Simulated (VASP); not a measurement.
# Na3Ca (Fm-3m) in VASP: notebook, part 2 of 2

VASP 6.6.1. Earlier steps stand in the parts before.

## Step 5: Relaxation of cell and atoms, LDA

This run uses another cell than the first one, of 37.98 Å³/atom, 1.096 times its volume.

INCAR reads:

```
ALGO = Normal ; EDIFF = 1E-6
EDIFFG = -0.01 ; ENCUT = 600
GGA = CA ; IBRION = 2
ISIF = 3 ; ISMEAR = -1
LASPH = True ; LCHARG = False
LREAL = False ; LWAVE = False
NELM = 100 ; NSW = 80
PREC = Accurate ; SIGMA = 0.05
```

KPOINTS reads:

```
k-points
0
Gamma
  5 5 5
```

POSCAR reads:

```
Na3Ca
1.0
    5.9893640000      0.0000000000      0.0000000000
    2.9946820000      5.1869413765      0.0000000000
    2.9946820000      1.7289804588      4.8902952279
Na Ca
3 1
Direct
    0.2500000000      0.2500000000      0.2500000000
    0.7500000000      0.7500000000      0.7500000000
    0.5000000000      0.5000000000      0.5000000000
    0.0000000000      0.0000000000      0.0000000000
```

Potentials or basis: VASP PAW LDA potentials, release 64 (Na_pv, Ca_sv).

Started as:

```console
$ cat potpaw_LDA.64/Na_pv/POTCAR potpaw_LDA.64/Ca_sv/POTCAR > POTCAR
$ mpirun -np 1 vasp_std > vasp.out
```

OUTCAR:

```text
EDIFF = 1E-6
   EDIFFG = -0.01
   ENCUT = 600
   GGA = CA
   IBRION = 2
   ISIF = 3
   ISMEAR = -1
   LASPH = True
   LREAL = False
   NELM = 100
   NSW = 80
   PREC = Accurate

 ion  position               nearest neighbor table
   1  0.250  0.250  0.250-
   2  0.750  0.750  0.750-
   3  0.500  0.500  0.500-
   4  0.000  0.000  0.000-

  LATTYP: Found a face centered cubic cell.
 ALAT       =     8.4702397988

  Lattice vectors:

 A1 = (   5.9893640000,   0.0000000000,   0.0000000000)
 A2 = (   2.9946820000,   5.1869413765,   0.0000000000)
 A3 = (   2.9946820000,   1.7289804588,   4.8902952279)

Analysis of symmetry for initial positions (statically):
=====================================================================
 Subroutine PRICEL returns:
 Original cell was already a primitive cell.

 Routine SETGRP: Setting up the symmetry group for a
 face centered cubic supercell.

 Subroutine GETGRP returns: Found 48 space group operations
[... 9 lines left out ...]

 Routine SETGRP: Setting up the symmetry group for a
 face centered cubic supercell.

 Subroutine GETGRP returns: Found 48 space group operations
[... 11 lines left out ...]
                                     Primitive cell

  volume of cell :     151.9243

  direct lattice vectors                    reciprocal lattice vectors
     5.989364000  0.000000000  0.000000000     0.166962636 -0.096395923 -0.068162211
     2.994682000  5.186941377  0.000000000     0.000000000  0.192791845 -0.068162211
     2.994682000  1.728980459  4.890295228     0.000000000  0.000000000  0.204486632

  length of vectors
     5.989364000  5.989364000  5.989364000     0.204486632  0.204486632  0.204486632

  position of ions in fractional coordinates (direct lattice)
     0.250000000  0.250000000  0.250000000
     0.750000000  0.750000000  0.750000000
     0.500000000  0.500000000  0.500000000
     0.000000000  0.000000000  0.000000000
[... 68 lines left out ...]
   IBRION =      2    ionic relax: 0-MD 1-quasi-New 2-CG
   NFREE  =      1    steps in history (QN), initial steepest desc. (CG)
   ISIF   =      3    stress and relaxation
   ISYM   =      2    0-nonsym 1-usesym 2-fastsym
   POTIM  = 0.5000    time-step for ionic-motion
   TEBEG  =    0.0;   TEEND  =   0.0 temperature during run
   PSTRESS=    0.0 pullay stress
   NELECT =      31.0000    total number of electrons
   NUPDOWN=      -1.0000    fix difference up-down
   EMIN   =  10.00;   EMAX   =-10.00  energy-range for DOS
   EFERMI =   0.00;   METHOD = LEGACY
   ISMEAR =    -1;   SIGMA  =   0.05  broadening in eV -4-tet -1-fermi 0-gaus
   EFERMI_NEDOS =   21; number of points for ismear=-14 and -15
   IALGO  =     38    algorithm
   IMIX   =      4    mixing-type and parameters
     AMIX     =   0.40;   BMIX     =  1.00
     AMIX_MAG =   1.60;   BMIX_MAG =  1.00
  volume/ion in A,a.u.               =      37.98       256.31
  Fermi-wavevector in a.u.,A,eV,Ry     =   0.963799  1.821316 12.638561  0.928908
  Thomas-Fermi vector in A             =   2.093375
   LORBIT       =      0    0 simple, 1 ext, 2 COOP (PROOUT), +10 PAW based schemes
   GGA     = CA    functional components
   LHFCALC =     F    Hartree Fock is set to
   AEXX    =    0.0000 exact exchange contribution
   IVDW    =     0    specifies the selected vdW correction
   LEPSILON=     F    determine dielectric tensor
   LRPA    =     F    only Hartree local field effects (RPA)
 conjugate gradient relaxation of ions
 non-spin polarized calculation
  energy-cutoff  :      600.00
  volume of cell :      151.92
 maximum number of plane-waves:      5091
   NGX = 23   NGY = 23   NGZ = 23

--------------------------------------- Ionic step        1  -------------------------------------------

 number of electron      31.0000014 magnetization

 Free energy of the ion-electron system (eV)
  ---------------------------------------------------
  ext. energy  EPLUGINS =         0.00000000
  ---------------------------------------------------
  free energy    TOTEN  =        -6.22510574 eV

  energy without entropy =       -6.20017925  energy(sigma->0) =       -6.21264250

------------------------ aborting loop because EDIFF is reached ----------------------------------------

  FORCE on cell =-STRESS in cart. coord.  units (eV):
  Direction    XX          YY          ZZ          XY          YZ          ZX
  --------------------------------------------------------------------------------------
  -------------------------------------------------------------------------------------
  Total       -0.8715863     -0.8715863     -0.8715863      0.0000000      0.0000000      0.0000000
  in kB       -9.1916581     -9.1916581     -9.1916581      0.0000000      0.0000000      0.0000000
  external PRESSURE =      -9.1916581 kB  Pullay stress =       0.0000000 kB
[... 101 lines left out ...]
--------------------------------------- Ionic step        4  -------------------------------------------

 number of electron      31.0000001 magnetization

 Free energy of the ion-electron system (eV)
  ---------------------------------------------------
  ext. energy  EPLUGINS =         0.00000000
  ---------------------------------------------------
  free energy    TOTEN  =        -6.26686726 eV

  energy without entropy =       -6.24228927  energy(sigma->0) =       -6.25457827

 E-fermi :   0.9145     XC(G=0):  -7.4103

 val. band max:        0.9096517421   @ k =  -0.4000   0.2000   0.0000
 cond. band min:       0.9288467624   @ k =  -0.2000   0.2000   0.0000
 fundamental gap:      0.0191950203
 Fermi energy:         0.9144946780

 k-point     1 :       0.0000    0.0000    0.0000
  band No.  band energies     occupation
      1     -41.3038      2.00000
      2     -23.6353      2.00000
      3     -23.6353      2.00000
      4     -23.6353      2.00000
      5     -23.6240      2.00000
      6     -23.6240      2.00000
[... 240 lines left out ...]
  FREE ENERGIE OF THE ION-ELECTRON SYSTEM (eV)
  ---------------------------------------------------
  free  energy   TOTEN  =        -6.2668672639 eV

  energy  without entropy=       -6.2422892696  energy(sigma->0) =       -6.25457827

 reached required accuracy - stopping structural energy minimisation
```

It took 2.4 min on 1 thread of Intel Xeon Platinum 8375C at 2.90GHz (Ice Lake), shared host; peak memory 0.27 GiB.

Results:

| Quantity | Value |
| --- | --- |
| Free energy | -6.2669 eV |
| Relaxed volume | 34.61 Å³/atom |
| Relaxed cell | a = 5.806 Å, b = 5.806 Å, c = 5.806 Å, α = 60.00°, β = 60.00°, γ = 60.00° |
| Space group after relaxing (to 0.05 Å) | Fm-3m (No. 225) |
| Energy gained by relaxing | 10.4 meV/atom |
| Ionic steps | 4 |
| Pressure after relaxing | 0.0 GPa |
| Band gap on the k mesh | none (metal or under the smearing width) |

The path:
| step | energy change (eV) | largest force (eV/Å) | pressure (GPa) | volume (Å³) |
| --- | --- | --- | --- | --- |
| 1 | 0.0000 | 0.0000 | -0.92 | 151.92 |
| 2 | -0.0231 | 0.0000 | -0.68 | 147.18 |
| 3 | -0.0398 | 0.0000 | 0.24 | 135.66 |
| 4 | -0.0418 | 0.0000 | 0.04 | 138.43 |

Final structure:
```yaml
crystal:
  lattice:
    - [5.80646, 0.00000, 0.00000]
    - [2.90323, 5.02854, 0.00000]
    - [2.90323, 1.67618, 4.74095]
  atoms:
    - { symbol: Na, position: [0.25000, 0.25000, 0.25000] }
    - { symbol: Na, position: [0.75000, 0.75000, 0.75000] }
    - { symbol: Na, position: [0.50000, 0.50000, 0.50000] }
    - { symbol: Ca, position: [0.00000, 0.00000, 0.00000] }
```

## Step 6: Relaxation of cell and atoms, PBEsol

This run uses another cell than the first one, of 37.98 Å³/atom, 1.096 times its volume.

INCAR reads:

```
SYSTEM = Na3Ca
ALGO = Normal
EDIFF = 1E-6
EDIFFG = -0.01
ENCUT = 600
GGA = PS
IBRION = 2
ISIF = 3
ISMEAR = -1
LASPH = .TRUE.
LCHARG = .FALSE.
LREAL = .FALSE.
LWAVE = .FALSE.
NELM = 100
NSW = 80
PREC = Accurate
SIGMA = 0.05
```

KPOINTS reads:

```
k-points
0
G
  5 5 5
  0 0 0
```

POSCAR is that of step 5.

Potentials or basis: VASP PAW PBE potentials, release 64 (Na_pv, Ca_sv).

Started as:

```console
$ cat potpaw_PBE.64/Na_pv/POTCAR potpaw_PBE.64/Ca_sv/POTCAR > POTCAR
$ mpirun -np 1 vasp_std > vasp.out
```

Wall time 78 s (1 thread of Intel Xeon Platinum 8375C at 2.90GHz (Ice Lake), shared host); peak memory 0.34 GiB.

It converged, with:

```
Free energy                            : -6.0289 eV
Relaxed volume                         : 37.77 Å³/atom
Relaxed cell                           : a = 5.978 Å, b = 5.978 Å, c = 5.978 Å, α = 60.00°, β = 60.00°, γ = 60.00°
Space group after relaxing (to 0.05 Å) : Fm-3m (No. 225)
Energy gained by relaxing              : 0.2 meV/atom
Ionic steps                            : 2
Pressure after relaxing                : 0.0 GPa
Band gap on the k mesh                 : none (metal or under the smearing width)
```

Step by step:
```tsv
step	energy change (eV)	largest force (eV/Å)	pressure (GPa)	volume (Å³)
1	0.0000	0.0000	-0.16	151.92
2	-0.0007	0.0000	-0.03	151.08
```

Final structure:
```
Na Ca
1.0
     5.97829    0.00000    0.00000
     2.98914    5.17735    0.00000
     2.98914    1.72578    4.88125
Na Ca
3 1
Direct
  0.25000 0.25000 0.25000
  0.75000 0.75000 0.75000
  0.50000 0.50000 0.50000
  0.00000 0.00000 0.00000
```

Levels at points of the mesh, in eV from the Fermi level:
```csv
k point,band 12,band 13,band 14,band 15,band 16,band 17,band 18,band 19
"(0.00, 0.00, 0.00)",-23.73,-23.73,-3.53,0.92,0.92,0.92,1.54,1.54
```

Caveat: the PAW data sets were made with another functional, which shifts forces and pressure a little.

## Step 7: Summary

```csv
task,level,potentials or basis,cell,cutoff (eV),gap on the mesh (eV),pressure (GPa),relaxed volume (Å³/atom)
single point,LDA,"VASP PAW LDA potentials, release 64 (Na_pv, Ca_sv)","Fm-3m, 34.66 Å³/atom",520,none,0.0,-
single point,PBEsol,"VASP PAW PBE potentials, release 64 (Na_pv, Ca_sv)","Fm-3m, 37.39 Å³/atom",520,none,0.0,-
single point,r2SCAN,"VASP PAW PBE potentials, release 64 (Na_pv, Ca_sv)","Fm-3m, 38.97 Å³/atom",520,none,0.0,-
relaxation of cell and atoms,LDA,"VASP PAW LDA potentials, release 64 (Na_pv, Ca_sv)",relaxed,600,none,0.0,34.61
relaxation of cell and atoms,PBEsol,"VASP PAW PBE potentials, release 64 (Na_pv, Ca_sv)",relaxed,600,none,0.0,37.77
```

Alike in all rows: no spin polarisation; k mesh 5 × 5 × 5; smearing fermi-dirac 0.05 eV.

Caveats: the PAW data sets were made with another functional, which shifts forces and pressure a little (some runs).

Total energies depend on the potentials used, so only differences within one code and one set of settings carry meaning.
